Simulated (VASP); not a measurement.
# LiPb (Pm-3m) in VASP: notebook

Runs on LiPb. Level: PBEsol. Tasks: single point.

All numbers are computed with VASP 6.6.1; they aren't measurements. Logs are shortened: lines on timing, memory, paths and dates and some standing lists are left out, and cuts for length are marked.

## 1. The cell of the first run

It takes space group Pm-3m (No. 221, cubic). The conventional cell has a = 3.522 Å, b = 3.522 Å, c = 3.522 Å, α = 90.00°, β = 90.00°, γ = 90.00°. Li (site symmetry m-3m) has 8 Pb at 3.05 Å and 6 Li at 3.52 Å within 4.0 Å. Within 4.0 Å of Pb (site symmetry m-3m) lie 8 Li at 3.05 Å and 6 Pb at 3.52 Å.

## 2. Single point, PBEsol

INCAR

```
SYSTEM = LiPb
PREC = Accurate ; ENCUT = 520
EDIFF = 1E-6 ; ISMEAR = -1
SIGMA = 0.05 ; LREAL = .FALSE.
LASPH = .TRUE. ; NELM = 100
ALGO = Normal ; ISIF = 2
LWAVE = .FALSE. ; LCHARG = .FALSE.
GGA = PS ; NBANDS = 16
```

KPOINTS

```
regular mesh
0
G
  9 9 9
  0 0 0
```

POSCAR

```
LiPb
1.0
    3.5220000000      0.0000000000      0.0000000000
    0.0000000000      3.5220000000      0.0000000000
    0.0000000000      0.0000000000      3.5220000000
Li Pb
1 1
Direct
    0.5000000000      0.5000000000      0.5000000000
    0.0000000000      0.0000000000      0.0000000000
```

Potentials or basis: VASP PAW PBE potentials, release 64 (Li_sv, Pb_d).

Started as:

```
$ cat potpaw_PBE.64/Li_sv/POTCAR potpaw_PBE.64/Pb_d/POTCAR > POTCAR
$ mpirun -np 1 vasp_std > vasp.out
```

OUTCAR:

```text
SYSTEM = LiPb
   PREC = Accurate
   ENCUT = 520
   EDIFF = 1E-6
   ISMEAR = -1
   LREAL = .FALSE.
   LASPH = .TRUE.
   NELM = 100
   ISIF = 2
   GGA = PS

 ion  position               nearest neighbor table
   1  0.500  0.500  0.500-   2 3.05   2 3.05   2 3.05   2 3.05   2 3.05   2 3.05   2 3.05   2 3.05

   2  0.000  0.000  0.000-   1 3.05   1 3.05   1 3.05   1 3.05   1 3.05   1 3.05   1 3.05   1 3.05

  LATTYP: Found a simple cubic cell.
 ALAT       =     3.5220000000

  Lattice vectors:

 A1 = (   3.5220000000,   0.0000000000,   0.0000000000)
 A2 = (   0.0000000000,   3.5220000000,   0.0000000000)
 A3 = (   0.0000000000,   0.0000000000,   3.5220000000)

Analysis of symmetry for initial positions (statically):
=====================================================================
 Subroutine PRICEL returns:
 Original cell was already a primitive cell.

 Routine SETGRP: Setting up the symmetry group for a
 simple cubic supercell.

 Subroutine GETGRP returns: Found 48 space group operations
 (whereof 48 operations were pure point group operations)
 out of a pool of 48 trial point group operations.

The static configuration has the point symmetry O_h .

Analysis of symmetry for dynamics (positions and initial velocities):
=====================================================================
 Subroutine PRICEL returns:
 Original cell was already a primitive cell.

 Routine SETGRP: Setting up the symmetry group for a
 simple cubic supercell.

 Subroutine GETGRP returns: Found 48 space group operations
 (whereof 48 operations were pure point group operations)
 out of a pool of 48 trial point group operations.

The dynamic configuration has the point symmetry O_h .

 Subroutine INISYM returns: Found 48 space group operations
 (whereof 48 operations are pure point group operations),
 and found     1 'primitive' translations

----------------------------------------------------------------------------------------

                                     Primitive cell

  volume of cell :      43.6886

  direct lattice vectors                    reciprocal lattice vectors
     3.522000000  0.000000000  0.000000000     0.283929585  0.000000000  0.000000000
     0.000000000  3.522000000  0.000000000     0.000000000  0.283929585  0.000000000
     0.000000000  0.000000000  3.522000000     0.000000000  0.000000000  0.283929585

  length of vectors
     3.522000000  3.522000000  3.522000000     0.283929585  0.283929585  0.283929585

  position of ions in fractional coordinates (direct lattice)
     0.500000000  0.500000000  0.500000000
     0.000000000  0.000000000  0.000000000

[... 77 lines left out ...]
   LREAL  =      F    real-space projection
   EDIFFG = 0.1E-04   stopping-criterion for IOM
   NSW    =      0    number of steps for IOM
   IBRION =     -1    ionic relax: 0-MD 1-quasi-New 2-CG
   NFREE  =      0    steps in history (QN), initial steepest desc. (CG)
   ISIF   =      2    stress and relaxation
   ISYM   =      2    0-nonsym 1-usesym 2-fastsym
   POTIM  = 0.5000    time-step for ionic-motion
   TEBEG  =    0.0;   TEEND  =   0.0 temperature during run
   PSTRESS=    0.0 pullay stress
   NELECT =      17.0000    total number of electrons
   NUPDOWN=      -1.0000    fix difference up-down
   EMIN   =  10.00;   EMAX   =-10.00  energy-range for DOS
   EFERMI =   0.00;   METHOD = LEGACY
   ISMEAR =    -1;   SIGMA  =   0.05  broadening in eV -4-tet -1-fermi 0-gaus
   EFERMI_NEDOS =   21; number of points for ismear=-14 and -15
   IALGO  =     38    algorithm
   IMIX   =      4    mixing-type and parameters
     AMIX     =   0.40;   BMIX     =  1.00
     AMIX_MAG =   1.60;   BMIX_MAG =  1.00
  volume/ion in A,a.u.               =      21.84       147.41
  Fermi-wavevector in a.u.,A,eV,Ry     =   1.195185  2.258572 19.435475  1.428467
  Thomas-Fermi vector in A             =   2.331157
   LORBIT       =      0    0 simple, 1 ext, 2 COOP (PROOUT), +10 PAW based schemes
   GGA     = PS    functional components
   LHFCALC =     F    Hartree Fock is set to
   AEXX    =    0.0000 exact exchange contribution
   IVDW    =     0    specifies the selected vdW correction
   LEPSILON=     F    determine dielectric tensor
   LRPA    =     F    only Hartree local field effects (RPA)
 non-spin polarized calculation
  energy-cutoff  :      520.00
  volume of cell :       43.69
 maximum number of plane-waves:      1193
 NGX is ok and might be reduce to    28
   NGX = 13   NGY = 13   NGZ = 13

 number of electron      17.0000015 magnetization

 Free energy of the ion-electron system (eV)
  ---------------------------------------------------
  ext. energy  EPLUGINS =         0.00000000
  ---------------------------------------------------
  free energy    TOTEN  =        -6.55144655 eV

  energy without entropy =       -6.54322965  energy(sigma->0) =       -6.54733810

 E-fermi :   5.6050     XC(G=0):  -9.6282

 val. band max:        5.5771226106   @ k =   0.3333   0.2222   0.0000
 cond. band min:       5.6230068689   @ k =   0.2222   0.2222   0.2222
 fundamental gap:      0.0458842583
 Fermi energy:         5.6050039511

 k-point     1 :       0.0000    0.0000    0.0000
  band No.  band energies     occupation
      1     -40.4315      2.00000
      2     -11.3005      2.00000
      3     -11.3005      2.00000
      4     -11.0426      2.00000
      5     -11.0426      2.00000
      6     -11.0426      2.00000
[... 433 lines left out ...]
      3     -11.1648      2.00000
      4     -11.1258      2.00000
      5     -11.1058      2.00000
      6     -10.9706      2.00000
[... 8 lines left out ...]
     15      17.6755      0.00000
     16      19.0499      0.00000

 [... further k-points ...]

------------------------ aborting loop because EDIFF is reached ----------------------------------------

  FORCE on cell =-STRESS in cart. coord.  units (eV):
  Direction    XX          YY          ZZ          XY          YZ          ZX
  --------------------------------------------------------------------------------------
  -------------------------------------------------------------------------------------
  Total       -0.1235036     -0.1235036     -0.1235036     -0.0000000      0.0000000      0.0000000
  in kB       -4.5292082     -4.5292082     -4.5292082     -0.0000000      0.0000000      0.0000000
  external PRESSURE =      -4.5292082 kB  Pullay stress =       0.0000000 kB

 VOLUME and BASIS-vectors are now :
 -----------------------------------------------------------------------------
  energy-cutoff  :      520.00
  volume of cell :       43.69
      direct lattice vectors                 reciprocal lattice vectors
     3.522000000  0.000000000  0.000000000     0.283929585  0.000000000  0.000000000
     0.000000000  3.522000000  0.000000000     0.000000000  0.283929585  0.000000000
     0.000000000  0.000000000  3.522000000     0.000000000  0.000000000  0.283929585

 POSITION                                       TOTAL-FORCE (eV/Angst)
 -----------------------------------------------------------------------------------
      1.76100      1.76100      1.76100         0.000000      0.000000      0.000000
      0.00000      0.00000      0.00000         0.000000      0.000000      0.000000
 -----------------------------------------------------------------------------------
    total drift:                               -0.000000      0.000000      0.000000

  FREE ENERGIE OF THE ION-ELECTRON SYSTEM (eV)
  ---------------------------------------------------
  free  energy   TOTEN  =        -6.5514465464 eV

  energy  without entropy=       -6.5432296520  energy(sigma->0) =       -6.54733810
```

stdout:

```text
POSCAR found type information on POSCAR LiPb
 POSCAR found :  2 types and       2 ions
 scaLAPACK will be used
 -----------------------------------------------------------------------------
|                                                                             |
|                                                                             |
|     You enforced a specific xc type in the INCAR file but a different       |
|     I HOPE YOU KNOW WHAT YOU ARE DOING!                                     |
|                                                                             |
 -----------------------------------------------------------------------------

 LDA part: xc-table for (Slater+PW92), standard interpolation
 POSCAR, INCAR and KPOINTS ok, starting setup
 FFT: planning ... GRIDC
 FFT: planning ... GRID_SOFT
 FFT: planning ... GRID
 WAVECAR not read
 entering main loop
```

Run time: 20 s. Hardware: 1 thread of Intel Xeon 8259CL, shared host; peak memory 0.17 GiB.

Results:

| Quantity | Value |
| --- | --- |
| Free energy | -6.5514 eV |
| Band gap on the k mesh | zero (an odd number of electrons rules out a gap without spin polarisation) |

Caveat: the cutoff is under 1.25 times the usual one of these potentials, so pressure, stress and relaxed cells hold a basis-set (Pulay) error; the PAW data sets were made with another functional, which shifts forces and pressure a little; spin-orbit coupling is left out, which moves the levels of the heavy elements.

## 3. Single point, PBEsol

INCAR

```
PREC = Accurate
ENCUT = 520
EDIFF = 1E-7
ISMEAR = -1
SIGMA = 0.05
LREAL = F
LASPH = T
NELM = 100
ALGO = Normal
ISIF = 2
LWAVE = F
LCHARG = F
GGA = PS
NBANDS = 16
```

KPOINTS

```
Automatic mesh
0
Gamma
  9 9 9
```

POSCAR is that of step 2.

Potentials or basis: VASP PAW PBE potentials, release 64 (Li_sv, Pb_d).

Started as:

```
$ cat potpaw_PBE.64/Li_sv/POTCAR potpaw_PBE.64/Pb_d/POTCAR > POTCAR
$ mpirun -np 1 vasp_std > vasp.out
```

Run time: 24 s. Hardware: 1 thread of Intel Xeon 8259CL, shared host; peak memory 0.17 GiB.

The run converged. Its results:

```yaml
Free_energy: -6.5514 eV
Band_gap_on_the_k_mesh: zero (an odd number of electrons rules out a gap without spin polarisation)
```

Levels at points of the mesh, in eV from the Fermi level:
```csv
k point,band 4,band 5,band 6,band 7,band 8,band 9,band 10,band 11,band 12,band 13
"(0.00, 0.00, 0.00)",-16.65,-16.65,-16.65,-10.65,2.22,2.22,2.22,5.51,6.42,6.42
```

Caveat: the cutoff is under 1.25 times the usual one of these potentials, so pressure, stress and relaxed cells hold a basis-set (Pulay) error; the PAW data sets were made with another functional, which shifts forces and pressure a little; spin-orbit coupling is left out, which moves the levels of the heavy elements.

The gap in the log of VASP goes by the Fermi energy; the results here count the filled bands.